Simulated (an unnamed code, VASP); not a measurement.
# Cross-check of HfO2 between VASP and the unnamed code

Aim: how closely do two programs agree when they are given the same cell, functional and k mesh?

Main program and level: unnamed code; plane waves, with VASP 6.6.1 beside it; single point at PBE, single point at LDA and single point at PBE, spin-orbit coupling.

## 1. The starting structure

The structure is cubic, space group Fm-3m (No. 225). Conventional cell: a = 5.115 Å, b = 5.115 Å, c = 5.115 Å, α = 90.00°, β = 90.00°, γ = 90.00°. Nearest to Hf lie 8 O at 2.21 Å. Nearest to O lie 4 Hf at 2.21 Å. Farther neighbours and most contacts between anions are not listed.

## 2. The unnamed code: single point, PBE

The unnamed code runs on its default PAW (the set named soft_2) files.

A single point gives forces, pressure and levels at one fixed geometry, so differences don't come from the geometry; what else differs is listed under the comparison.

input.yaml reads:

```yaml
crystal:
  lattice:
    - [0.0, 2.5575, 2.5575]
    - [2.5575, 0.0, 2.5575]
    - [2.5575, 2.5575, 0.0]
  atoms:
    - { symbol: Hf, position: [0.0, 0.0, 0.0] }
    - { symbol: O, position: [0.75, 0.75, 0.75] }
    - { symbol: O, position: [0.25, 0.25, 0.25] }
hamiltonian:
  xc: pbe
  pseudopotentials: { kind: paw }
kpoints:
  mp_grid: { grid: [11, 11, 11] }
scf:
  occupations: { method: gaussian, width: 0.05 }
  n_extra_bands: 4
output:
  forces: true
  stress: true
  eigenvalues: true
```

Command:

```bash
$ dft run input.yaml --threads 2 --pin off --max-ram 4608MiB --backend cpu --events-out ev --progress --plain --runs-dir out
```

Numbers of over 12 decimals in the logs are rounded to 6 here.

Output:

```text
scf.n_extra_bands = 4 over 19 filled bands (N_el = 38.0): the run solves 23 bands
Engine: dft, x86_64-unknown-linux-gnu
Pseudopotentials: kind: paw
Pseudopotential: Hf, paw, valence charge 26, recommended cutoff 420 eV (normal), Hf.paw
Pseudopotential: O, paw, valence charge 6, recommended cutoff 420 eV (normal), O.paw
Functional definition: PBE
  parameter kappa = 0.804
  parameter beta = 0.066725
  exchange = pbe_x(kappa = kappa, mu = beta*pi^2/3)
  correlation = pbe_c(beta = beta)
Crystal: 3 atoms, lattice volume = 33.456 Å³
Basis set: ecut = 420 eV, 645 PW (Γ), exchange–correlation on 50×50×50 points (8 copies of the dense FFT grid, shifted against one another)
Bands: 23, of which v1, the nominal top of the filled ones, is band 19 counted from 1 (18 counted from 0)
Symmetry: 48 space group operations
Space group: Fm-3m (ITA 225), of the structure as read, at distance tolerance 3.2e-5 Å
k-points: 56 of 1331
Non-local potential: Hf, projectors of the file, l = 0: 3, l = 1: 2, l = 2: 2, l = 3: 3
Non-local potential: O, projectors of the file, l = 0: 2, l = 1: 2, l = 2: 1
PAW form: soft (Blöchl's): semilocal exchange-correlation on the pseudo side does not see the compensation charge
PAW one-centre angular grid: Hf, 590 points (default); XC on 64 Gauss nodes
PAW one-centre angular grid: O, 110 points (default); XC on 64 Gauss nodes
Initial density: superposition of atomic densities (neutral atoms: chi_scale 0, normalization atom), corrected by the library's trained network
Initial wavefunctions: pseudopotential atomic-orbital guess
Functional: x = pbe(κ = 0.804, μ = 0.219515), c = pbe(β = 0.066725)
SCF iter   1: F=—  HF=-16861.406326 eV  |F-HF|=—  |Δ(HF+E_count)|=         —  Δρ=2.41e-3  dr2=1.40e-3  ethr=1.77e-3  ⟨swp⟩=4.5  Hψ=4707  notcnv=0
preconditioner: auto → none  [insulator: Δε(μ)=3.810 eV  Ē_g=18.148 eV  σ=0.050 eV  W_gap=1.00  n_scr=14 (ndim 8)  ℏωp=38.5 eV  f_vac=0.066  D(μ)=0.00/eV (n_scr^D=0)  ε∞_Penn≈5.5]
SCF iter   2: F=—  HF=-16861.407248 eV  |F-HF|=—  |Δ(HF+E_count)|=   9.22e-4  Δρ=1.83e-3  dr2=8.16e-4  ethr=3.69e-6  ⟨swp⟩=2.0  Hψ=2670  notcnv=0
SCF iter   3: F=—  HF=-16861.407138 eV  |F-HF|=—  |Δ(HF+E_count)|=   1.10e-4  Δρ=6.76e-4  dr2=5.71e-5  ethr=2.15e-6  ⟨swp⟩=2.0  Hψ=1834  notcnv=0
SCF iter   4: F=—  HF=-16861.407415 eV  |F-HF|=—  |Δ(HF+E_count)|=   2.77e-4  Δρ=1.23e-4  dr2=4.28e-6  ethr=1.50e-7  ⟨swp⟩=2.0  Hψ=2295  notcnv=0
SCF iter   5: F=—  HF=-16861.407415 eV  |F-HF|=—  |Δ(HF+E_count)|=   7.92e-7  Δρ=5.59e-5  dr2=6.87e-7  ethr=1.13e-8  ⟨swp⟩=2.2  Hψ=1722  notcnv=0
SCF iter   6: F=-16861.407414 eV  HF=-16861.407414 eV  |F-HF|=5.53e-8  |Δ(HF+E_count)|=   9.39e-8  Δρ=1.17e-5  dr2=2.17e-8  ethr=2.63e-10  ⟨swp⟩=3.3  Hψ=5841  notcnv=0
SCF 1 converged in 6 iterations: F = -16861.407414 eV  dr2 = 2.17e-8
  greatest PAW one-centre occupation: 0.999 electrons in one spin orbital (limit 2), on the Hf atom at site 0 (counted from 0), in its partial waves of l = 3
SCF converged after 6 iterations
Free energy (F): -16861.407414 eV
Harris-Foulkes:  -16861.407414 eV  (|F-HF|=5.53e-8)
Internal energy: -16861.407414 eV  (E = F + TS)
E sigma→0 (E₀):  -16861.407414 eV
Fermi energy:    17.387978 eV
--- Per-component energies (eV) ---
  E_band       = 31.846048
  E_kinetic    = 769.827583
  E_local      = -5811.761637  (includes V_loc(G=0)·N_el)
  E_nonlocal   = -1147.596487
  E_hartree    = 2659.727053
  E_xc         = -447.325687
  E_vxc        = -454.251591  (∫ρ·V_xc dr)
  E_paw        = -7242.176036  (= ΣΔE_a)
  E_vpaw       = 1356.171935  (= ΣTr[D̂ρ^β])
  E_aug_tail   = 0.004955  (compensation charges beyond the density's cutoff)
  E_ewald      = -5642.107159
  E_smearing   = -0.000000  (= −TS)
  E_closure    = 0.000000  (closes the sum)
  Σ components = -16861.407414   (vs F -16861.407414, Δ=0.00e0)
--- Forces (eV/Å), atoms counted from 1 ---
  atom   1  Hf    -0.00000000    -0.00000000     0.00000000
  atom   2  O     -0.00000000     0.00000000     0.00000000
  atom   3  O     -0.00000000    -0.00000000     0.00000000
  max |Σ_I F_I| component: 3.47e-18 eV/Å
--- Stress (GPa, compression-positive) ---
       -2.460012       0.000000       0.000000
        0.000000      -2.460012      -0.000000
       -0.000000      -0.000000      -2.460012
  P = ⅓ Tr σ = -2.4600 GPa (-24.600 kbar)
--- Band table (eV; the first three rows and the last of 56) ---
  k-point 0: bands = [... 15 lower, 10.2960, 14.9189, 14.9189, 14.9189, 19.3478, 19.3478, 21.1023, 25.6339]
  k-point 1: bands = [... 15 lower, 10.5184, 14.6619, 14.7642, 14.7642, 19.5034, 19.5034, 21.4515, 25.2496]
  k-point 2: bands = [... 15 lower, 11.1016, 14.0611, 14.4112, 14.4112, 19.8283, 19.8283, 22.1626, 24.5475]
  k-point 55: bands = [... 15 lower, 12.8368, 13.0599, 14.1672, 15.2501, 20.1555, 20.6063, 22.3379, 22.5173]
```

The job ended after 0.96 s (2 threads of Intel Xeon Platinum 8375C at 2.90GHz (Ice Lake), shared host; peak memory 0.37 GiB).

The run ends at a pressure of -2.46 GPa.

## 3. VASP: single point, PBE

The same cell, functional, mesh and smearing now go to VASP, with its own data sets and cutoff.

Lines of VASP's logs that name or quote its potential files are left out.

INCAR reads:

```
SYSTEM = HfO2
PREC = Accurate
ENCUT = 520
EDIFF = 1E-07
NELM = 100
ISMEAR = 0
SIGMA = 0.05
LREAL = .FALSE.
ALGO = Normal
GGA = PE
NBANDS = 28
LWAVE = .FALSE.
LCHARG = .FALSE.
KPAR = 4
LOPTICS = .TRUE.
NEDOS = 2000
CSHIFT = 0.2
```

POSCAR reads:

```
HfO2
1.0
    0.0000000000      2.5575000000      2.5575000000
    2.5575000000      0.0000000000      2.5575000000
    2.5575000000      2.5575000000      0.0000000000
Hf O
1 2
Direct
    0.0000000000      0.0000000000      0.0000000000
    0.7500000000      0.7500000000      0.7500000000
    0.2500000000      0.2500000000      0.2500000000
```

KPOINTS reads:

```
Automatic mesh
0
Gamma
11 11 11
0 0 0
```

Potentials, in the order of the species: Hf_pv and O (PBE family, release 64).

Command:

```bash
$ mpirun -np 4 vasp_std
```

Output:

```text
[banner, memory and clock lines left out]
running    4 mpi-ranks, on    1 nodes
 distrk:  each k-point on    1 cores,    4 groups
 distr:  one band on    1 cores,    1 groups

 POSCAR found type information on POSCAR HfO
 POSCAR found :  2 types and       3 ions
 LDA part: xc-table for (Slater+PW92), standard interpolation
 POSCAR, INCAR and KPOINTS ok, starting setup
 FFT: planning ... GRIDC
 FFT: planning ... GRID_SOFT
 FFT: planning ... GRID
 WAVECAR not read
 entering main loop
       N       E                     dE             d eps       ncg     rms          rms(c)
DAV:   1     0.863941559474E+02    0.86394E+02   -0.11458E+04  3136   0.775E+02
DAV:   2    -0.323648338477E+02   -0.11876E+03   -0.11384E+03  3832   0.223E+02
DAV:   3    -0.360503924824E+02   -0.36856E+01   -0.36660E+01  3640   0.317E+01
DAV:   4    -0.360634131047E+02   -0.13021E-01   -0.13020E-01  3520   0.205E+00
DAV:   5    -0.360634606253E+02   -0.47521E-04   -0.47520E-04  3556   0.114E-01    0.453E+01
DAV:   6    -0.303926897398E+02    0.56708E+01   -0.13039E+01  3152   0.206E+01    0.410E+01
DAV:   7    -0.302805344775E+02    0.11216E+00   -0.49585E-01  3500   0.396E+00    0.284E+01
DAV:   8    -0.302536976086E+02    0.26837E-01   -0.24154E-01  3212   0.338E+00    0.795E+00
DAV:   9    -0.302329866018E+02    0.20711E-01   -0.37709E-02  3160   0.137E+00    0.308E+00
DAV:  10    -0.302335341129E+02   -0.54751E-03   -0.21209E-03  3436   0.264E-01    0.153E-01
DAV:  11    -0.302335475671E+02   -0.13454E-04   -0.11158E-04  3476   0.708E-02    0.306E-01
DAV:  12    -0.302335562315E+02   -0.86645E-05   -0.22693E-05  3424   0.240E-02    0.121E-02
DAV:  13    -0.302335568322E+02   -0.60070E-06   -0.84079E-07  3624   0.512E-03    0.932E-03
DAV:  14    -0.302335569949E+02   -0.16269E-06   -0.13267E-07  3300   0.171E-03    0.607E-04
DAV:  15    -0.302335569832E+02    0.11671E-07   -0.34815E-09  2124   0.346E-04
   1 F= -.30233557E+02 E0= -.30233557E+02  d E =-.885760E-13
 optical routines
 imaginary and real dielectric function
 recalculating local potential from charge density
 direction            1
 direction            2
 direction            3
```

Hardware: 4 MPI ranks of Intel Xeon Platinum 8488C (Sapphire Rapids), shared host.

Parts of OUTCAR (step 3):

```text
ion  position               nearest neighbor table
   1  0.000  0.000  0.000-   2 2.21   2 2.21   2 2.21   2 2.21   3 2.21   3 2.21   3 2.21   3 2.21

  LATTYP: Found a face centered cubic cell.
 ALAT       =     5.1150000000

 Subroutine GETGRP returns: Found 48 space group operations
 (whereof 48 operations were pure point group operations)

The static configuration has the point symmetry O_h .

 Found     56 irreducible k-points:

   k-points           NKPTS =     56   k-points in BZ     NKDIM =     56   number of bands    NBANDS=     28

   dimension x,y,z NGX =    28 NGY =   28 NGZ =   28
   dimension x,y,z NGXF=    56 NGYF=   56 NGZF=   56

   ENCUT  =  520.0 eV  38.22 Ry    6.18 a.u.   6.72  6.72  6.72*2*pi/ulx,y,z

   NELECT =      22.0000    total number of electrons

 k-points in reciprocal lattice and weights: Automatic mesh
   0.00000000  0.00000000  0.00000000       0.001
   0.09090909  0.00000000  0.00000000       0.006
   0.18181818  0.00000000  0.00000000       0.006
   0.27272727  0.00000000  0.00000000       0.006
   0.36363636  0.00000000  0.00000000       0.006
   0.45454545  0.00000000  0.00000000       0.006
   0.09090909  0.09090909  0.00000000       0.005
   0.18181818  0.09090909  0.00000000       0.018
   0.27272727  0.09090909  0.00000000       0.018
[...]
-0.36363636  0.45454545  0.18181818       0.018
  -0.27272727  0.45454545  0.18181818       0.018

 average (electrostatic) potential at core
       1 -37.7595       2 -69.7501       3 -69.7501

 E-fermi :   4.2560

 k-point     1 :       0.0000    0.0000    0.0000
  band No.  band energies     occupation
    ...
      7      -1.1270      2.00000
      8      -1.1270      2.00000
      9       3.4607      2.00000
     10       3.4607      2.00000
     11       3.4607      2.00000
     12       7.8699      0.00000
     13       7.8699      0.00000
     14       9.6798      0.00000
     15      14.1465      0.00000
     16      14.1465      0.00000
    ...

 k-point     2 :       0.0909    0.0000    0.0000
  band No.  band energies     occupation
    ...
      7      -1.0485      2.00000
      8      -0.9121      2.00000
      9       3.2041      2.00000
     10       3.3068      2.00000
     11       3.3068      2.00000
     12       8.0260      0.00000
     13       8.0260      0.00000
     14      10.0304      0.00000
     15      13.7642      0.00000
     16      14.0058      0.00000
    ...

 k-point     3 :       0.1818    0.0000    0.0000
  band No.  band energies     occupation
    ...
      7      -0.8340      2.00000
      8      -0.3453      2.00000
      9       2.6081      2.00000
     10       2.9565      2.00000
     11       2.9565      2.00000
     12       8.3521      0.00000
     13       8.3521      0.00000
     14      10.7416      0.00000
     15      13.0653      0.00000
     16      13.6857      0.00000
    ...

  Total       -1.2508398     -1.2508398     -1.2508398     -0.0000000      0.0000000      0.0000000
  in kB      -59.9011782    -59.9011782    -59.9011782     -0.0000000      0.0000000      0.0000000
  external PRESSURE =     -59.9011782 kB  Pullay stress =       0.0000000 kB

  energy-cutoff  :      520.00
  volume of cell :       33.46
      direct lattice vectors                 reciprocal lattice vectors
     0.000000000  2.557500000  2.557500000    -0.195503421  0.195503421  0.195503421
     2.557500000  0.000000000  2.557500000     0.195503421 -0.195503421  0.195503421
     2.557500000  2.557500000  0.000000000     0.195503421  0.195503421 -0.195503421

 POSITION                                       TOTAL-FORCE (eV/Angst)
 -----------------------------------------------------------------------------------
      0.00000      0.00000      0.00000         0.000000      0.000000      0.000000
      3.83625      3.83625      3.83625         0.000000      0.000000      0.000000
      1.27875      1.27875      1.27875        -0.000000     -0.000000     -0.000000
 -----------------------------------------------------------------------------------
    total drift:                                0.000000      0.000000      0.000000

  FREE ENERGIE OF THE ION-ELECTRON SYSTEM (eV)
  ---------------------------------------------------
  free  energy   TOTEN  =       -30.2335569832 eV

  energy  without entropy=      -30.2335569832  energy(sigma->0) =      -30.23355698

 plasma frequency squared (from intraband transitions) (eV^2)
  --------------------------------------------------------------------------------------
       0.000       0.000      -0.000
       0.000       0.000      -0.000
      -0.000      -0.000       0.000

[... 3 further parts left out ...]
```

Harder data sets than Hf_pv exist (the GW ones), and pressures, volumes and forces can shift noticeably with them.

## 4. Comparison

Known differences besides the potentials themselves: the data sets hold 38 valence electrons in the unnamed code (default PAW (the set named soft_2) files) and 22 in VASP; the cutoff is 420 eV in the unnamed code and 520 eV in VASP; VASP leaves aspherical gradient terms in its spheres out (LASPH is not set), the unnamed code keeps them. Total energies have different zeros and are not compared.

Compared:

```
                                        quantity  unnamed  VASP  difference
                                  pressure (GPa)   -2.46  -5.99       +3.53
pressure without the unnamed code's Pulay correction (GPa)   -3.33  -5.99       +2.66
                          gap on the k mesh (eV)   3.791  3.800      -0.008
```

A gap on the mesh is an upper bound, since the band edges may lie between its points; neither run holds spin-orbit coupling, which can move the band edges of a compound of Hf. The unnamed code's pressure holds a Pulay correction of 0.87 GPa; VASP's holds none.

## 5. Further runs

Further runs change the set-up of one program: the unnamed code's method, potentials or start, or VASP's data sets, cutoff or form of LDA. The table gives the unnamed code less VASP for each quantity, since a change that brings one quantity closer may part another.

```
                                        run  pressure (GPa)  gap on the k mesh (eV)  pressure without the unnamed code's Pulay correction (GPa)
                                   as above             3.5                 -0.0082                                               2.7
   unnamed's larger PAW set (cutoff 900 eV)             3.6                  -0.017                                               3.5
norm-conserving potentials (cutoff 1240 eV)             3.5                  -0.012                                               3.4
```

Wall times of the further runs, in the table's order: the unnamed code 2.9 s and the unnamed code 4.2 s, on 2 threads of Intel Xeon Platinum 8375C at 2.90GHz (Ice Lake), shared host.

## 6. The unnamed code: single point, LDA

With cell and atoms fixed, the geometry can't cause a difference; cores, projectors, grids and the points listed under the comparison can.

Edit input.yaml of step 2 so:

```diff
@@ -10,3 +10,3 @@
 hamiltonian:
-  xc: pbe
+  xc: lda
   pseudopotentials: { kind: paw }
```

Command:

```bash
$ dft run input.yaml --threads 2 --pin off --max-ram 4608MiB --backend cpu --events-out ev --progress --plain --runs-dir out
```

Output:

```text
[...]
Crystal: 3 atoms, lattice volume = 33.456 Å³
Basis set: ecut = 420 eV, 645 PW (Γ)
Bands: 23, of which v1, the nominal top of the filled ones, is band 19 counted from 1 (18 counted from 0)
Symmetry: 48 space group operations
[...]
k-points: 56 of 1331
[...]
--- Band table (eV; the first three rows and the last of 56) ---
  k-point 0: bands = [... 15 lower, 9.8335, 14.5081, 14.5081, 14.5081, 18.7493, 18.7493, 20.5270, 25.1616]
  k-point 1: bands = [... 15 lower, 10.0615, 14.2473, 14.3468, 14.3468, 18.9120, 18.9120, 20.8764, 24.7656]
  k-point 2: bands = [... 15 lower, 10.6573, 13.6387, 13.9828, 13.9828, 19.2481, 19.2481, 21.5863, 24.0408]
  k-point 55: bands = [... 15 lower, 12.4042, 12.6273, 13.7407, 14.8440, 19.5761, 20.0184, 21.8622, 22.0403]
[key lines of the parts left out:]
SCF converged after 7 iterations
Free energy (F): -16592.865870 eV
Fermi energy:    16.876955 eV
P = ⅓ Tr σ = -16.5464 GPa (-165.464 kbar)
```

The job ended after 2.3 s (2 threads; peak memory 0.39 GiB).

The run ends at a pressure of -16.55 GPa.

## 7. VASP: single point, LDA

The same cell, functional (in two slightly different forms), mesh and smearing now go to VASP, with its own data sets and cutoff.

Edit INCAR of step 3 so:

```diff
@@ -9,3 +9,3 @@
 ALGO = Normal
-GGA = PE
+GGA = CA
 NBANDS = 28
```

POSCAR is that of step 3.

KPOINTS is that of step 3.

Command:

```bash
$ mpirun -np 4 vasp_std
```

Output:

```text
[banner, memory and clock lines left out]
running    4 mpi-ranks, on    1 nodes
[...]
|                                                                             |
|               ----> ADVICE to this user running VASP <----                  |
|                                                                             |
|     You enforced a specific xc type in the INCAR file but a different       |
|     [... a line on the potential file left out ...]
|     I HOPE YOU KNOW WHAT YOU ARE DOING!                                     |
|                                                                             |

 LDA part: xc-table for (Slater(with rela. corr.)+CA(PZ))
 , standard interpolation
 POSCAR, INCAR and KPOINTS ok, starting setup
[...]
entering main loop
       N       E                     dE             d eps       ncg     rms          rms(c)
DAV:   1     0.828495651050E+02    0.82850E+02   -0.11422E+04  3136   0.775E+02
DAV:   2    -0.347694584593E+02   -0.11762E+03   -0.11271E+03  3836   0.222E+02
DAV:   3    -0.384122587553E+02   -0.36428E+01   -0.36229E+01  3640   0.315E+01
DAV:   4    -0.384249986214E+02   -0.12740E-01   -0.12739E-01  3520   0.202E+00
[...]
DAV:  12    -0.330003274718E+02   -0.56694E-06   -0.80022E-06  3548   0.143E-02    0.266E-02
DAV:  13    -0.330003273686E+02    0.10316E-06   -0.20903E-07  3412   0.293E-03    0.398E-03
DAV:  14    -0.330003273716E+02   -0.29729E-08   -0.37869E-08  1884   0.962E-04
   1 F= -.33000327E+02 E0= -.33000327E+02  d E =-.562468E-11
 optical routines
 imaginary and real dielectric function
 recalculating local potential from charge density
 direction            1
 direction            2
 direction            3
```

Parts of OUTCAR (step 7):

```text
  Total       -3.9656695     -3.9656695     -3.9656695      0.0000000      0.0000000      0.0000000
  in kB     -189.9110247   -189.9110247   -189.9110247      0.0000000      0.0000000      0.0000000
  external PRESSURE =    -189.9110247 kB  Pullay stress =       0.0000000 kB

 POSITION                                       TOTAL-FORCE (eV/Angst)
 -----------------------------------------------------------------------------------
      0.00000      0.00000      0.00000         0.000000     -0.000000      0.000000
      3.83625      3.83625      3.83625         0.000000      0.000000      0.000000
      1.27875      1.27875      1.27875        -0.000000     -0.000000     -0.000000
 -----------------------------------------------------------------------------------
    total drift:                                0.000000      0.000000      0.000000

  FREE ENERGIE OF THE ION-ELECTRON SYSTEM (eV)
  ---------------------------------------------------
  free  energy   TOTEN  =       -33.0003273716 eV

  energy  without entropy=      -33.0003273716  energy(sigma->0) =      -33.00032737

[... 2 parts as in an earlier step ...]

[... 1 further part left out ...]
[key lines of the parts left out:]
E-fermi :   3.8568
```

## 8. Differences

What differs besides the data sets and the points named for the pairs above, as far as they apply: the two LDA forms differ slightly; the unnamed code makes its cores anew for this functional, VASP keeps those of its PBE data sets; VASP's log shows a relativistic correction to its local exchange, the unnamed code's none. Total energies have different zeros and are not compared.

Both answers:

```
                                        quantity  unnamed   VASP  difference
                                  pressure (GPa)  -16.55  -18.99       +2.44
pressure without the unnamed code's Pulay correction (GPa)  -17.69  -18.99       +1.30
                          gap on the k mesh (eV)   3.578   3.597      -0.020
```

A gap on the mesh is an upper bound, since the band edges may lie between its points; neither run holds spin-orbit coupling, which can move the band edges of a compound of Hf. The unnamed code's pressure holds a Pulay correction of 1.14 GPa; VASP's holds none.

[end of part 1 of 2]

[Lines on the potential files, build, host, timing and source positions are cut from VASP's logs without a mark.]

[Logs are printed without paths, hosts, clocks, repeated set-up lines and the standing remarks that a program may print on its own settings, such as how far it seeks lower states.]

[Hosts, paths, dates, database ids (printed as entryN), source tags and the programs' standing remarks are cut or masked in the printed files.]
